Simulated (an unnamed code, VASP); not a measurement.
# Cross-check of SnS2 between VASP and the unnamed code, part 2 of 2

Aim: how closely do two programs agree when they are given the same cell, functional and k mesh? The structure shown is the end of the unnamed-code relaxation below.

VASP 6.6.1 and the unnamed code.

So far. Step 3 (VASP: single point, PBE with D3(BJ), pair 1): The run ends at a pressure of 5.84 GPa, with forces up to 0.011 eV/Å.

**6. VASP: single point, PBE with D3(BJ), pair 2 (continued)**

Level of this step: PBE with D3(BJ); plane waves and PAW (Sn_d, S) (VASP).

Numbers of over 12 decimals in the logs are rounded to 6 here.

OUTCAR, selected parts (step 6):

```text
 Edisp (eV)   -1.09218

  Total       1.47518     1.47518     1.48698     0.00000    -0.00000     0.00000
  in kB      38.38543    38.38543    38.69245     0.00000    -0.00000     0.00000
  external pressure =       38.49 kB  Pullay stress =        0.00 kB

 POSITION                                       TOTAL-FORCE (eV/Angst)
 -----------------------------------------------------------------------------------
      0.00000      0.00000      0.00000         0.000000      0.000000      0.000000
      1.81162      1.04594      3.94142        -0.000000      0.000000      0.009700
     -0.00000      2.09188      1.47444         0.000000      0.000000     -0.009700
 -----------------------------------------------------------------------------------
    total drift:                               -0.000000     -0.000000     -0.000000

  FREE ENERGIE OF THE ION-ELECTRON SYSTEM (eV)
  ---------------------------------------------------
  free  energy   TOTEN  =       -14.0739935016 eV

  energy  without entropy=      -14.0739935016  energy(sigma->0) =      -14.07399350

[... 1 part as in an earlier step ...]

[... 2 further parts left out ...]
[key lines of the parts left out:]
E-fermi :   6.8720
```

The run ends at a pressure of 3.85 GPa, with forces up to 0.0097 eV/Å.

**7. Differences**

The two programs side by side:

| quantity | unnamed code | VASP | difference |
| --- | --- | --- | --- |
| pressure (GPa) | 4.00 | 3.85 | +0.15 |
| gap on the k mesh (eV) | 0.996 | 1.010 | -0.015 |

The largest component of a force difference here is 10 meV/Å. A gap on the mesh is an upper bound, since the band edges may lie between its points.

**8. The unnamed code: relaxation, PBE with D3(BJ)**

This run makes the geometry at which the two programs are then compared. The cell compared in this pair holds 58.23 Å³, against 61.57 Å³ for the pair before.

The structure compared here is the end of the unnamed-code relaxation.

input.yaml

```yaml
crystal:
  lattice:
    - [3.6695843685, 0.0, 0.0]
    - [-1.8347921843, 3.1779532845, 0.0]
    - [0.0, 0.0, 5.8049547059]
  atoms:
    - { symbol: Sn, position: [0.0, 0.0, 0.0] }
    - { symbol: S, position: [0.6666666667, 0.3333333333, 0.7453574313] }
    - { symbol: S, position: [0.3333333333, 0.6666666667, 0.2546425687] }
kpoints:
  mp_grid: { grid: [9, 9, 5] }
scf:
  occupations: { method: fermi_dirac, width: 0.02 }
hamiltonian:
  xc: pbe
  pseudopotentials: { kind: paw, paw: { folder: soft_1 } }
  dispersion: d3bj
basis:
  ecutwfc: 600
output:
  forces: true
  stress: true
  write_density: true
  write_potential: true
  elf: true
  volumetric_format: npy
relax:
  f_tol: 0.005
  max_steps: 70
  cell: { stress_tol: 0.02, p_target: 8 }
```

Launch:

```console
> dft run input.yaml --threads 4 --pin off --max-ram 10240MiB --backend cpu --events-out ev --progress --plain --runs-dir out
```

Output:

```text
[...]
Crystal: 3 atoms, lattice volume = 67.696 Å³
Basis set: ecut = 600 eV, 2321 PW (Γ), exchange–correlation on 60×60×96 points (8 copies of the dense FFT grid, shifted against one another)
Bands: 17, of which v1, the nominal top of the filled ones, is band 13 counted from 1 (12 counted from 0)
Symmetry: 12 space group operations
[...]
k-points: 50 of 405
[...]
--- Relaxed structure (6 steps of the walk, 6 accepted, 1 SCFs on fresh bases) ---
[...]
cell:  # Å, volume = 58.2342 Å³
    - [3.586631, 2.8214908248880165e-11, -2.6503291109308794e-17]
    - [-1.793316, 3.106114, 6.0703474346436735e-18]
    - [-4.1925839276492894e-17, -1.31175969517606e-17, 5.227262]
  atoms:
    - { symbol: Sn, position: [0, 0, 0] }
    - { symbol: S, position: [0.666667, 0.333333, 0.718728] }
    - { symbol: S, position: [0.333333, 0.666667, 0.281272] }
[key lines of the parts left out:]
SCF converged after 6 iterations
Free energy (F): -7830.291386 eV
Fermi energy:    9.837935 eV
P = ⅓ Tr σ = 7.9961 GPa (79.961 kbar)
```

Together with a second run for the bands (not shown), it took 13 s on 4 threads of Arm Neoverse V1, shared host.

**9. VASP: single point, PBE with D3(BJ), pair 3**

The same cell, functional, mesh and smearing now go to VASP, with its own data sets.

INCAR

```
SYSTEM = SnS2
PREC = Accurate
ENCUT = 500
EDIFF = 1E-06
NELM = 120
ISMEAR = -1
SIGMA = 0.02
LREAL = .FALSE.
ALGO = Normal
GGA = PE
IVDW = 12
NBANDS = 19
LORBIT = 11
LWAVE = .FALSE.
LCHARG = .FALSE.
ISIF = 2
LASPH = .TRUE.
GGA_COMPAT = .FALSE.
EFERMI = MIDGAP
KPAR = 2
```

POSCAR

```
SnS2
1.0
    3.5866312223      0.0000000000      0.0000000000
   -1.7933156112      3.1061137525      0.0000000000
    0.0000000000      0.0000000000      5.2272623170
Sn S
1 2
Direct
    0.0000000000      0.0000000000      0.0000000000
    0.6666666667      0.3333333333      0.7187278737
    0.3333333333      0.6666666667      0.2812721263
```

KPOINTS

```
Automatic mesh
0
Gamma
9 9 5
0 0 0
```

Potentials, in the order of the species: Sn_d and S (PBE family, release 64).

Launch:

```console
> mpirun -np 2 vasp_std
```

Output:

```text
[... set-up lines as in an earlier step ...]
 entering main loop
       N       E                     dE             d eps       ncg     rms          rms(c)
DAV:   1     0.208929609853E+03    0.20893E+03   -0.12321E+04  1948   0.167E+03
DAV:   2     0.100230255999E+02   -0.19891E+03   -0.19295E+03  2071   0.419E+02
DAV:   3    -0.124431486555E+02   -0.22466E+02   -0.21684E+02  2342   0.118E+02
DAV:   4    -0.132503071823E+02   -0.80716E+00   -0.80517E+00  2369   0.228E+01
[...]
DAV:  11    -0.127926494711E+02   -0.39203E-04   -0.46616E-05  2108   0.451E-02    0.164E-02
DAV:  12    -0.127926561528E+02   -0.66817E-05   -0.59126E-06  2245   0.170E-02    0.182E-02
DAV:  13    -0.127926569050E+02   -0.75220E-06   -0.16616E-06  1715   0.109E-02
   1 F= -.13952397E+02 E0= -.13952397E+02  d E =-.605776E-09
```

From OUTCAR (step 9):

```text
 Edisp (eV)   -1.15974

  Total       2.83884     2.83884     2.85881    -0.00000    -0.00000     0.00000
  in kB      78.10385    78.10385    78.65326    -0.00000    -0.00000     0.00000
  external pressure =       78.29 kB  Pullay stress =        0.00 kB

 POSITION                                       TOTAL-FORCE (eV/Angst)
 -----------------------------------------------------------------------------------
      0.00000      0.00000      0.00000         0.000000      0.000000      0.000000
      1.79332      1.03537      3.75698         0.000000     -0.000000      0.011310
     -0.00000      2.07074      1.47028        -0.000000      0.000000     -0.011310
 -----------------------------------------------------------------------------------
    total drift:                               -0.000000     -0.000000     -0.000000

  FREE ENERGIE OF THE ION-ELECTRON SYSTEM (eV)
  ---------------------------------------------------
  free  energy   TOTEN  =       -13.9523968200 eV

  energy  without entropy=      -13.9523968194  energy(sigma->0) =      -13.95239682

[... 1 part as in an earlier step ...]

[... 2 further parts left out ...]
[key lines of the parts left out:]
E-fermi :   7.6604
```

The run ends at a pressure of 7.83 GPa, with forces up to 0.011 eV/Å.

**10. Comparison**

Both answers:

| quantity | unnamed code | VASP | difference |
| --- | --- | --- | --- |
| pressure (GPa) | 8.00 | 7.83 | +0.17 |
| gap on the k mesh (eV) | 0.660 | 0.673 | -0.014 |

The largest component of a force difference here is 12 meV/Å. A gap on the mesh is an upper bound, since the band edges may lie between its points.

**11. What came out**

| Item | Value |
| --- | --- |
| difference in gap on the k mesh (single point, PBE with D3(BJ), pair 1) | -0.013 eV |
| difference in gap on the k mesh (single point, PBE with D3(BJ), pair 2) | -0.015 eV |
| difference in gap on the k mesh (single point, PBE with D3(BJ), pair 3) | -0.014 eV |

What this shows: The difference in gap on the k mesh is -0.015 eV (single point, PBE with D3(BJ), pair 2), within the 0.08 eV picked in this series as the mark of a large difference. 3 further pairs of this series are not shown here. Such differences can come from data sets, numerical settings and the points named under the comparisons, not from the functional's error against experiment.

[Lines on the potential files, build, host, timing and source positions are cut from VASP's logs without a mark.]

[Logs are printed without paths, hosts, clocks, repeated set-up lines and the standing remarks that a program may print on its own settings, such as how far it seeks lower states.]

[Hosts, paths, dates, database ids (printed as entryN), source tags and the programs' standing remarks are cut or masked in the printed files.]

[VASP runs that did not converge can be left out without a line of their own.]
